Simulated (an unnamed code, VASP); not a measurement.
# In2O3 in two plane-wave programs, part 2 of 3

Aim: how closely do two programs agree when they are given the same cell, functional and k mesh? The cell is taken from a series of VASP runs on this material, whose earlier steps may have relaxed, scaled or displaced it; both programs get it as it stands.

VASP 6.6.1 and the unnamed code.

So far. Step 2 (VASP: band structure, PBE): The run ends at a pressure of 8.31 GPa, with forces up to 0.15 eV/Å.

### 3. The unnamed code: band structure, PBE

Level of this step: the unnamed code beside VASP: Kohn-Sham DFT, plane waves, PBE (unnamed code).

The unnamed code runs on its default PAW (the set named soft_2) files.

The same cell, functional, mesh and smearing now go to the unnamed code, which takes its cutoff from its data sets.

Contents of input.yaml:

```yaml
crystal:
  lattice:
    - [2.7435, 1.5839604635, 4.8366666667]
    - [-2.7435, 1.5839604635, 4.8366666667]
    - [0.0, -3.167920927, 4.8366666667]
  atoms:
    - { symbol: In, position: [0.8570255814, 0.8570255814, 0.8570255814] }
    - { symbol: In, position: [0.6429744186, 0.6429744186, 0.6429744186] }
    - { symbol: In, position: [0.1429744186, 0.1429744186, 0.1429744186] }
    - { symbol: In, position: [0.3570255814, 0.3570255814, 0.3570255814] }
    - { symbol: O, position: [0.0459967389, 0.75, 0.4540032611] }
    - { symbol: O, position: [0.75, 0.4540032611, 0.0459967389] }
    - { symbol: O, position: [0.4540032611, 0.0459967389, 0.75] }
    - { symbol: O, position: [0.9540032611, 0.25, 0.5459967389] }
    - { symbol: O, position: [0.25, 0.5459967389, 0.9540032611] }
    - { symbol: O, position: [0.5459967389, 0.9540032611, 0.25] }
hamiltonian:
  xc: pbe
  pseudopotentials: { kind: paw }
kpoints:
  mp_grid: { grid: [6, 6, 6] }
  band_path:
    path:
      - [0.0, 0.0, 0.0]
      - [0.14286, 0.0, 0.0]
      - [0.28571, 0.0, 0.0]
      - [0.5, 0.0, 0.0]
      - [0.5, 0.03402, -0.03402]
      - [0.5, 0.1361, -0.1361]
      - [0.5, 0.20414, -0.20414]
      - [0.72443, 0.5, 0.27557]
      - [0.64962, 0.5, 0.35038]
      - [0.5374, 0.5, 0.4626]
      - [0.5, 0.5, 0.5]
      - [0.35714, 0.35714, 0.35714]
      - [0.14286, 0.14286, 0.14286]
      - [0.0, 0.0, 0.0]
      - [0.10545, 0.0, -0.10545]
      - [0.2109, 0.0, -0.2109]
      - [0.36908, 0.0, -0.36908]
      - [0.61221, 0.38779, 0.0]
      - [0.55611, 0.44389, 0.0]
      - [0.5187, 0.4813, 0.0]
      - [0.5, 0.5, 0.0]
      - [0.55611, 0.55611, 0.10207]
      - [0.59351, 0.59351, 0.17012]
      - [0.63092, 0.63092, 0.23817]
      - [0.59351, 0.59351, 0.31298]
      - [0.5374, 0.5374, 0.42519]
      - [0.5, 0.5, 0.5]
      - [0.57481, 0.10545, 0.10545]
      - [0.64962, 0.2109, 0.2109]
      - [0.76183, 0.36908, 0.36908]
    npoints: 1
scf:
  occupations: { method: gaussian, width: 0.03 }
  n_extra_bands: 11
output:
  forces: true
  stress: true
  eigenvalues: true
```

Started as:

```
$ dft run input.yaml --threads 4 --pin off --max-ram 9216MiB --backend cpu --events-out ev --progress --plain --runs-dir out
```

Numbers of over 12 decimals in the logs are rounded to 6 here.

Log:

```text
scf.n_extra_bands = 11 over 44 filled bands (N_el = 88.0): the run solves 55 bands
Engine: dft, aarch64-unknown-linux-gnu
Pseudopotentials: kind: paw
Pseudopotential: In, paw, valence charge 13, recommended cutoff 420 eV (normal), In.paw
Pseudopotential: O, paw, valence charge 6, recommended cutoff 420 eV (normal), O.paw
Functional definition: PBE
  parameter kappa = 0.804
  parameter beta = 0.066725
  exchange = pbe_x(kappa = kappa, mu = beta*pi^2/3)
  correlation = pbe_c(beta = beta)
Crystal: 10 atoms, lattice volume = 126.109 Å³
Basis set: ecut = 420 eV, 2453 PW (Γ), exchange–correlation on 80×80×80 points (8 copies of the dense FFT grid, shifted against one another)
Bands: 55, of which v1, the nominal top of the filled ones, is band 44 counted from 1 (43 counted from 0)
Symmetry: 12 space group operations
Space group: R-3c (ITA 167), of the structure as read, at distance tolerance 5.0e-5 Å
k-points: 32 of 216
Non-local potential: In, projectors of the file, l = 0: 2, l = 1: 2, l = 2: 2, l = 3: 2
Non-local potential: O, projectors of the file, l = 0: 2, l = 1: 2, l = 2: 1
PAW form: soft (Blöchl's): semilocal exchange-correlation on the pseudo side does not see the compensation charge
PAW one-centre angular grid: In, 590 points (default); XC on 64 Gauss nodes
PAW one-centre angular grid: O, 110 points (default); XC on 64 Gauss nodes
Initial density: superposition of atomic densities (neutral atoms: chi_scale 0, normalization atom), corrected by the library's trained network
Initial wavefunctions: pseudopotential atomic-orbital guess
Functional: x = pbe(κ = 0.804, μ = 0.219515), c = pbe(β = 0.066725)
SCF iter   1: F=—  HF=-25796.296071 eV  |F-HF|=—  |Δ(HF+E_count)|=         —  Δρ=9.69e-4  dr2=4.36e-4  ethr=1.77e-3  ⟨swp⟩=6.2  Hψ=7294  notcnv=0  defer=11
preconditioner: auto → Resta (q_TF=auto, 2.569 Å⁻¹)  ε∞=4.5  [insulator: Δε(μ)=1.296 eV  Ē_g=16.673 eV  σ=0.030 eV  W_gap=1.00  n_scr=32 (ndim 8)  ℏωp=31.0 eV  f_vac=0.021  D(μ)=0.00/eV (n_scr^D=0)  ε∞_Penn≈4.5]
SCF iter   2: F=—  HF=-25796.296704 eV  |F-HF|=—  |Δ(HF+E_count)|=   6.33e-4  Δρ=5.24e-4  dr2=8.93e-5  ethr=4.96e-7  ⟨swp⟩=2.4  Hψ=3660  notcnv=0  defer=103
SCF iter   3: F=—  HF=-25796.297054 eV  |F-HF|=—  |Δ(HF+E_count)|=   3.50e-4  Δρ=2.18e-4  dr2=2.45e-5  ethr=1.01e-7  ⟨swp⟩=2.0  Hψ=2150  notcnv=0  defer=103
SCF iter   4: F=—  HF=-25796.297119 eV  |F-HF|=—  |Δ(HF+E_count)|=   6.50e-5  Δρ=3.20e-5  dr2=1.46e-6  ethr=2.78e-8  ⟨swp⟩=2.6  Hψ=2982  notcnv=0  defer=103
SCF iter   5: F=—  HF=-25796.297120 eV  |F-HF|=—  |Δ(HF+E_count)|=   1.11e-6  Δρ=9.46e-6  dr2=1.19e-7  ethr=1.66e-9  ⟨swp⟩=3.0  Hψ=3426  notcnv=0  defer=103
SCF iter   6: F=-25796.297120 eV  HF=-25796.297120 eV  |F-HF|=9.29e-9  |Δ(HF+E_count)|=   1.27e-7  Δρ=2.91e-6  dr2=9.99e-9  ethr=1.14e-10  ⟨swp⟩=9.1  Hψ=7544  notcnv=0
SCF 1 converged in 6 iterations: F = -25796.297120 eV  dr2 = 9.99e-9
  greatest PAW one-centre occupation: 0.990 electrons in one spin orbital (limit 2), on the In atom at site 3 (counted from 0), in its partial waves of l = 2
NSCF: frozen V_eff on 30 k-points
SCF converged after 6 iterations
Free energy (F): -25796.297120 eV
Harris-Foulkes:  -25796.297120 eV  (|F-HF|=9.29e-9)
Internal energy: -25796.297120 eV  (E = F + TS)
E sigma→0 (E₀):  -25796.297120 eV
Fermi energy:    9.649128 eV
--- Per-component energies (eV) ---
  E_band       = 41.231757
  E_kinetic    = 2036.902306
  E_local      = -5871.971709  (includes V_loc(G=0)·N_el)
  E_nonlocal   = 1775.051221
  E_hartree    = 2261.899634
  E_xc         = -1298.925851
  E_vxc        = -957.507844  (∫ρ·V_xc dr)
  E_paw        = -17593.289138  (= ΣΔE_a)
  E_vpaw       = -1465.055670  (= ΣTr[D̂ρ^β])
  E_aug_tail   = 0.014514  (compensation charges beyond the density's cutoff)
  E_ewald      = -7105.978097
  E_smearing   = -0.000000  (= −TS)
  E_closure    = -0.000000  (closes the sum)
  Σ components = -25796.297120   (vs F -25796.297120, Δ=0.00e0)
--- Forces (eV/Å), atoms counted from 1 ---
  atom   1  In    -0.00000000     0.00000000     0.15854810
  atom   2  In    -0.00000000    -0.00000000    -0.15854810
  atom   3  In     0.00000000     0.00000000    -0.15854810
  atom   4  In     0.00000000     0.00000000     0.15854810
  atom   5  O      0.02617839     0.04534231     0.00000000
  atom   6  O      0.02617839    -0.04534231     0.00000000
  atom   7  O     -0.05235679     0.00000000     0.00000000
  atom   8  O     -0.02617839    -0.04534231    -0.00000000
  atom   9  O     -0.02617839     0.04534231    -0.00000000
  atom  10  O      0.05235679    -0.00000000    -0.00000000
  max |Σ_I F_I| component: 1.85e-17 eV/Å
--- Stress (GPa, compression-positive) ---
        8.749136       0.000000       0.000000
        0.000000       8.749136       0.000000
        0.000000      -0.000000       7.915253
  P = ⅓ Tr σ = 8.4712 GPa (84.712 kbar)
--- Band table (eV; the first three rows and the last of 32) ---
  k-point 0: bands = [... 40 lower, 8.7395, 8.7395, 8.9648, 8.9648, 10.2988, 14.5587, 15.3027, 16.3195, ... 7 higher]
  k-point 1: bands = [... 40 lower, 8.7337, 8.8012, 8.8038, 8.9436, 11.1742, 14.8682, 15.1612, 16.0366, ... 7 higher]
  k-point 2: bands = [... 40 lower, 8.3834, 8.4675, 8.8616, 8.9982, 12.5998, 14.9288, 15.0474, 15.3299, ... 7 higher]
  k-point 31: bands = [... 40 lower, 8.8108, 8.8108, 8.8108, 8.8108, 13.4305, 13.4305, 16.2180, 16.2180, ... 7 higher]
```

It took 7.7 s on 4 threads of Arm Neoverse V1, shared host; peak memory 0.54 GiB; 27 s of CPU time.

In the SCF lines HF is the Harris–Foulkes energy and dr2 the Hartree energy of the density residual, in eV; the loop may stop once dr2 is under the threshold and the program's other checks hold. Hψ counts applications of the Hamiltonian.

### 4. Differences

Known differences besides the potentials themselves: the cutoff is 420 eV in the unnamed code and 460 eV in VASP. Total energies have different zeros and are not compared.

Both answers:

```csv
quantity,unnamed code,VASP,difference
pressure (GPa),8.47,8.31,+0.16
pressure without the unnamed code's Pulay correction (GPa),7.77,8.31,-0.54
gap over the path points (eV),1.298,1.292,+0.005
```

Forces (eV/Å; atoms numbered as in POSCAR):

```csv
atom,"unnamed code x, y, z","VASP x, y, z"
In1,"0.000, 0.000, 0.159","0.000, 0.000, 0.148"
In2,"0.000, 0.000, -0.159","0.000, 0.000, -0.148"
In3,"0.000, 0.000, -0.159","0.000, 0.000, -0.148"
In4,"0.000, 0.000, 0.159","0.000, 0.000, 0.148"
O5,"0.026, 0.045, 0.000","0.021, 0.036, 0.000"
O6,"0.026, -0.045, 0.000","0.021, -0.036, 0.000"
O7,"-0.052, 0.000, 0.000","-0.042, 0.000, 0.000"
O8,"-0.026, -0.045, 0.000","-0.021, -0.036, 0.000"
O9,"-0.026, 0.045, 0.000","-0.021, 0.036, 0.000"
O10,"0.052, 0.000, 0.000","0.042, 0.000, 0.000"
```

Levels at points of the path, from each program's valence-band top (eV; 4 filled, then empty):

```csv
k (reciprocal lattice),unnamed code,VASP
0.000 0.000 0.000,-0.26 -0.26 -0.04 -0.04 1.30 5.56 6.30,-0.26 -0.26 -0.04 -0.04 1.29 5.54 6.29
0.143 0.000 0.000,-0.24 -0.20 -0.16 -0.07 1.99 5.80 6.19,-0.24 -0.20 -0.17 -0.07 1.98 5.78 6.19
0.286 0.000 0.000,-0.50 -0.47 -0.16 0.00 3.19 5.99 6.11,-0.50 -0.47 -0.16 0.00 3.18 5.98 6.10
0.500 0.000 0.000,-0.73 -0.73 -0.07 -0.07 4.99 4.99 5.93,-0.73 -0.73 -0.07 -0.07 4.98 4.98 5.92
0.500 0.034 -0.034,-0.68 -0.68 -0.07 -0.07 5.00 5.00 5.93,-0.68 -0.68 -0.07 -0.07 5.00 5.00 5.92
0.500 0.136 -0.136,-0.32 -0.32 -0.12 -0.12 5.20 5.20 5.98,-0.33 -0.33 -0.12 -0.12 5.19 5.19 5.97
0.500 0.204 -0.204,-0.29 -0.29 -0.14 -0.14 5.50 5.50 5.94,-0.29 -0.29 -0.14 -0.14 5.49 5.49 5.93
0.724 0.500 0.276,-0.42 -0.42 -0.18 -0.18 5.54 5.54 6.13,-0.42 -0.42 -0.18 -0.18 5.53 5.53 6.13
0.650 0.500 0.350,-0.54 -0.54 -0.21 -0.21 5.08 5.08 6.70,-0.54 -0.54 -0.21 -0.21 5.08 5.08 6.70
0.537 0.500 0.463,-0.24 -0.24 -0.19 -0.19 4.48 4.48 7.19,-0.24 -0.24 -0.19 -0.19 4.48 4.48 7.18
```

The forces differ by 6.0 meV/Å r.m.s., which is 10.5 % of the r.m.s. force of 0.06 eV/Å (both taken over all components). Among the levels compared at these points, filled levels agree within 1 meV and empty ones within 13 meV. The unnamed code's pressure holds a Pulay correction of 0.70 GPa; VASP's holds none.

### 5. VASP: band structure, r2SCAN

The same path points are solved in both programs, so levels can be compared one by one.

Contents of INCAR:

```
SYSTEM = In2O3
PREC = Accurate
ENCUT = 460
EDIFF = 1E-06
NELM = 100
ISMEAR = 0
SIGMA = 0.03
LREAL = .FALSE.
ALGO = Normal
METAGGA = R2SCAN
LASPH = .TRUE.
NBANDS = 68
LORBIT = 11
LWAVE = .FALSE.
LCHARG = .FALSE.
KPAR = 16
```

Contents of POSCAR:

```
In2O3
1.0
    2.7435000000      1.5839604635      4.8366666667
   -2.7435000000      1.5839604635      4.8366666667
    0.0000000000     -3.1679209270      4.8366666667
In O
4 6
Direct
    0.8570255814      0.8570255814      0.8570255814
    0.6429744186      0.6429744186      0.6429744186
    0.1429744186      0.1429744186      0.1429744186
    0.3570255814      0.3570255814      0.3570255814
    0.0459967389      0.7500000000      0.4540032611
    0.7500000000      0.4540032611      0.0459967389
    0.4540032611      0.0459967389      0.7500000000
    0.9540032611      0.2500000000      0.5459967389
    0.2500000000      0.5459967389      0.9540032611
    0.5459967389      0.9540032611      0.2500000000
```

Contents of KPOINTS:

```
Automatic mesh
0
Gamma
6 6 6
0 0 0
```

Contents of KPOINTS_OPT:

```
Line mode
8
Line-mode
Reciprocal
  0.00000000   0.00000000   0.00000000 GAMMA
  0.50000000   0.00000000   0.00000000 L

  0.50000000   0.00000000   0.00000000 L
  0.50000000   0.23816651  -0.23816651 B1

  0.76183349   0.50000000   0.23816651 B
  0.50000000   0.50000000   0.50000000 Z

  0.50000000   0.50000000   0.50000000 Z
  0.00000000   0.00000000   0.00000000 GAMMA

  0.00000000   0.00000000   0.00000000 GAMMA
  0.36908326   0.00000000  -0.36908326 X

  0.63091674   0.36908326   0.00000000 Q
  0.50000000   0.50000000   0.00000000 F

  0.50000000   0.50000000   0.00000000 F
  0.63091674   0.63091674   0.23816651 P1

  0.63091674   0.63091674   0.23816651 P1
  0.50000000   0.50000000   0.50000000 Z

  0.50000000   0.00000000   0.00000000 L
  0.76183349   0.36908326   0.36908326 P
```

Potentials, in the order of the species: In_d and O (PBE family, release 64).

Started as:

```
$ mpirun -np 16 vasp_std
```

Log:

```text
[banner, memory and clock lines left out]
running   16 mpi-ranks, on    1 nodes
[...]
[... a notice as in an earlier step ...]

|                                                                             |
|               ----> ADVICE to this user running VASP <----                  |
|                                                                             |
|     You enforced a specific xc type in the INCAR file but a different       |
|     [... a line on the potential file left out ...]
|     I HOPE YOU KNOW WHAT YOU ARE DOING!                                     |
|                                                                             |

 LDA part: xc-table for (None), standard interpolation
 POSCAR, INCAR and KPOINTS ok, starting setup
[...]
entering main loop
       N       E                     dE             d eps       ncg     rms          rms(c)
DAV:   1     0.108773679441E+04    0.10877E+04   -0.36302E+04  4708   0.177E+03
DAV:   2     0.698188486580E+02   -0.10179E+04   -0.92373E+03  4448   0.515E+02
[...]
DAV:  15    -0.144463157915E+03   -0.10238E-05   -0.13530E-06  3312   0.527E-03    0.874E-03
DAV:  16    -0.144463157780E+03    0.13473E-06   -0.20930E-07  2380   0.512E-03
   1 F= -.14446316E+03 E0= -.14446316E+03  d E =-.760873E-14
 Start KPOINTS_OPT (optional k-point list driver)
k-point batch [1-32\72]
       N       E                     dE             ncg
DAV:   1     0.292469599970E+05   -0.16576E+05     4788
DAV:   2    -0.242954261156E+04   -0.31677E+05     4400
DAV:   3    -0.946282471048E+04   -0.70333E+04     4796
DAV:   4    -0.994571427149E+04   -0.48289E+03     5356
[...]
DAV:   8    -0.996088692960E+04   -0.29639E-03     6572
DAV:   9    -0.996088693952E+04   -0.99218E-05     4572
DAV:  10    -0.996088694008E+04   -0.55543E-06     3008
[...]
k-point batch [65-72\72]
       N       E                     dE             ncg
DAV:   1     0.569410627227E+05   -0.83311E+04     1184
DAV:   2     0.489862220762E+05   -0.79548E+04     1104
DAV:   3     0.471952635227E+05   -0.17910E+04     1200
DAV:   4     0.470701199104E+05   -0.12514E+03     1288
[...]
DAV:   8     0.470660917726E+05   -0.81567E-04     1616
DAV:   9     0.470660917697E+05   -0.29043E-05     1128
DAV:  10     0.470660917695E+05   -0.15999E-06      736
```

OUTCAR, selected parts (step 5):

```text
  Total        2.1577453      2.1577453      1.8725411      0.0000000      0.0000000      0.0000000
  in kB       27.4134729     27.4134729     23.7900430      0.0000000      0.0000000      0.0000000
  external PRESSURE =      26.2056629 kB  Pullay stress =       0.0000000 kB

 POSITION                                       TOTAL-FORCE (eV/Angst)
 -----------------------------------------------------------------------------------
      0.00000      0.00000     12.43544        -0.000000      0.000000      0.071585
      0.00000      0.00000      9.32956        -0.000000      0.000000     -0.071585
      0.00000      0.00000      2.07456        -0.000000      0.000000     -0.071585
      0.00000      0.00000      5.18044        -0.000000      0.000000      0.071585
     -1.93143     -0.17742      6.04583         0.027530      0.047683      0.000000
      0.81207      1.76138      6.04583         0.027530     -0.047683      0.000000
      1.11937     -1.58396      6.04583        -0.055060      0.000000     -0.000000
      1.93143      0.17742      8.46417        -0.027530     -0.047683      0.000000
     -0.81207     -1.76138      8.46417        -0.027530      0.047683      0.000000
     -1.11937      1.58396      8.46417         0.055060      0.000000      0.000000
 -----------------------------------------------------------------------------------
    total drift:                                0.000000     -0.000000     -0.000000

  FREE ENERGIE OF THE ION-ELECTRON SYSTEM (eV)
  ---------------------------------------------------
  free  energy   TOTEN  =      -144.4631577802 eV

  energy  without entropy=     -144.4631577802  energy(sigma->0) =     -144.46315778

[... 2 parts as in an earlier step ...]

[... 1 further part left out ...]
[key lines of the parts left out:]
E-fermi :   5.3962
```

The run ends at a pressure of 2.62 GPa, with forces up to 0.072 eV/Å.

### 6. The unnamed code: band structure, r2SCAN

The same cell, functional, mesh and smearing now go to the unnamed code, which takes its cutoff from its data sets.

The cell is taken from a series of VASP runs on this material, whose earlier steps may have relaxed, scaled or displaced it; both programs get it as it stands.

input.yaml, as its differences from that of step 3:

```diff
@@ -17,3 +17,3 @@
 hamiltonian:
-  xc: pbe
+  xc: r2scan
   pseudopotentials: { kind: paw }
```

Started as:

```
$ dft run input.yaml --threads 4 --pin off --max-ram 9216MiB --backend cpu --events-out ev --progress --plain --runs-dir out
```

Log:

```text
[...]
Crystal: 10 atoms, lattice volume = 126.109 Å³
Basis set: ecut = 500 eV, 3227 PW (Γ), exchange–correlation on 180×180×180 points (64 copies of the dense FFT grid, shifted against one another)
Bands: 55, of which v1, the nominal top of the filled ones, is band 44 counted from 1 (43 counted from 0)
Symmetry: 12 space group operations
[...]
k-points: 32 of 216
[...]
k-point 0: bands = [... 40 lower, 8.3406, 8.3406, 8.5818, 8.5818, 10.4831, 14.8272, 15.6728, 16.5932, ... 7 higher]
  k-point 1: bands = [... 40 lower, 8.3448, 8.4031, 8.4192, 8.5491, 11.3053, 15.1400, 15.5238, 16.3052, ... 7 higher]
  k-point 2: bands = [... 40 lower, 7.9983, 8.0713, 8.4617, 8.6012, 12.7559, 15.2696, 15.3375, 15.5967, ... 7 higher]
  k-point 31: bands = [... 40 lower, 8.4155, 8.4155, 8.4155, 8.4155, 13.6240, 13.6240, 16.5998, 16.5998, ... 7 higher]
[key lines of the parts left out:]
SCF converged after 7 iterations
Free energy (F): -25861.459671 eV
Fermi energy:    9.542703 eV
P = ⅓ Tr σ = 2.0811 GPa (20.811 kbar)
```

Wall time 15 s (4 threads); peak memory 0.95 GiB.

### 7. Differences

What differs besides the data sets and the points named for the pairs above, as far as they apply: VASP keeps PBE cores, the unnamed code makes them for the functional; the cutoff is 500 eV in the unnamed code and 460 eV in VASP. Total energies have different zeros and are not compared.

Compared:

```csv
quantity,unnamed code,VASP,difference
pressure (GPa),2.08,2.62,-0.54
pressure without the unnamed code's Pulay correction (GPa),2.00,2.62,-0.62
gap over the path points (eV),1.877,1.888,-0.011
```

Forces (eV/Å; atoms numbered as in POSCAR):

```csv
atom,"unnamed code x, y, z","VASP x, y, z"
In1,"0.000, 0.000, 0.049","0.000, 0.000, 0.072"
In2,"0.000, 0.000, -0.049","0.000, 0.000, -0.072"
In3,"0.000, 0.000, -0.049","0.000, 0.000, -0.072"
In4,"0.000, 0.000, 0.049","0.000, 0.000, 0.072"
O5,"0.025, 0.043, 0.000","0.028, 0.048, 0.000"
O6,"0.025, -0.043, 0.000","0.028, -0.048, 0.000"
O7,"-0.050, 0.000, 0.000","-0.055, 0.000, 0.000"
O8,"-0.025, -0.043, 0.000","-0.028, -0.048, 0.000"
O9,"-0.025, 0.043, 0.000","-0.028, 0.048, 0.000"
O10,"0.050, 0.000, 0.000","0.055, 0.000, 0.000"
```

Levels at points of the path, from each program's valence-band top (eV; 4 filled, then empty):

```csv
k (reciprocal lattice),unnamed code,VASP
0.000 0.000 0.000,-0.27 -0.27 -0.02 -0.02 1.88 6.22 7.07,-0.27 -0.27 -0.02 -0.02 1.89 6.22 7.07
0.143 0.000 0.000,-0.24 -0.19 -0.16 -0.07 2.52 6.46 6.95,-0.24 -0.19 -0.16 -0.07 2.52 6.46 6.96
0.286 0.000 0.000,-0.48 -0.47 -0.16 -0.01 3.72 6.73 6.80,-0.48 -0.47 -0.16 0.00 3.73 6.73 6.80
0.500 0.000 0.000,-0.71 -0.71 -0.07 -0.07 5.60 5.60 6.63,-0.71 -0.71 -0.07 -0.07 5.61 5.61 6.64
0.500 0.034 -0.034,-0.67 -0.67 -0.07 -0.07 5.61 5.61 6.64,-0.67 -0.67 -0.07 -0.07 5.62 5.62 6.64
0.500 0.136 -0.136,-0.32 -0.32 -0.12 -0.12 5.83 5.83 6.67,-0.33 -0.33 -0.12 -0.12 5.84 5.84 6.68
0.500 0.204 -0.204,-0.29 -0.29 -0.14 -0.14 6.16 6.16 6.60,-0.29 -0.29 -0.14 -0.14 6.17 6.17 6.61
0.724 0.500 0.276,-0.42 -0.42 -0.18 -0.18 6.18 6.18 6.80,-0.42 -0.42 -0.18 -0.18 6.20 6.20 6.81
0.650 0.500 0.350,-0.54 -0.54 -0.21 -0.21 5.70 5.70 7.42,-0.55 -0.55 -0.21 -0.21 5.71 5.71 7.43
0.537 0.500 0.463,-0.24 -0.24 -0.19 -0.19 5.07 5.07 7.96,-0.24 -0.24 -0.19 -0.19 5.08 5.08 7.97
```

The forces differ by 8.6 meV/Å r.m.s., which is 24.0 % of the r.m.s. force of 0.04 eV/Å (both taken over all components). Among the levels compared at these points, filled levels agree within 3 meV and empty ones within 12 meV. The unnamed code's pressure holds a Pulay correction of 0.08 GPa; VASP's holds none.

(Part 2 of 3 ends here.)

[Lines on the potential files, build, host, timing and source positions are cut from VASP's logs without a mark.]

[Logs are printed without paths, hosts, clocks, repeated set-up lines and the standing remarks that a program may print on its own settings, such as how far it seeks lower states.]

[Hosts, paths, dates, database ids (printed as entryN), source tags and the programs' standing remarks are cut or masked in the printed files.]
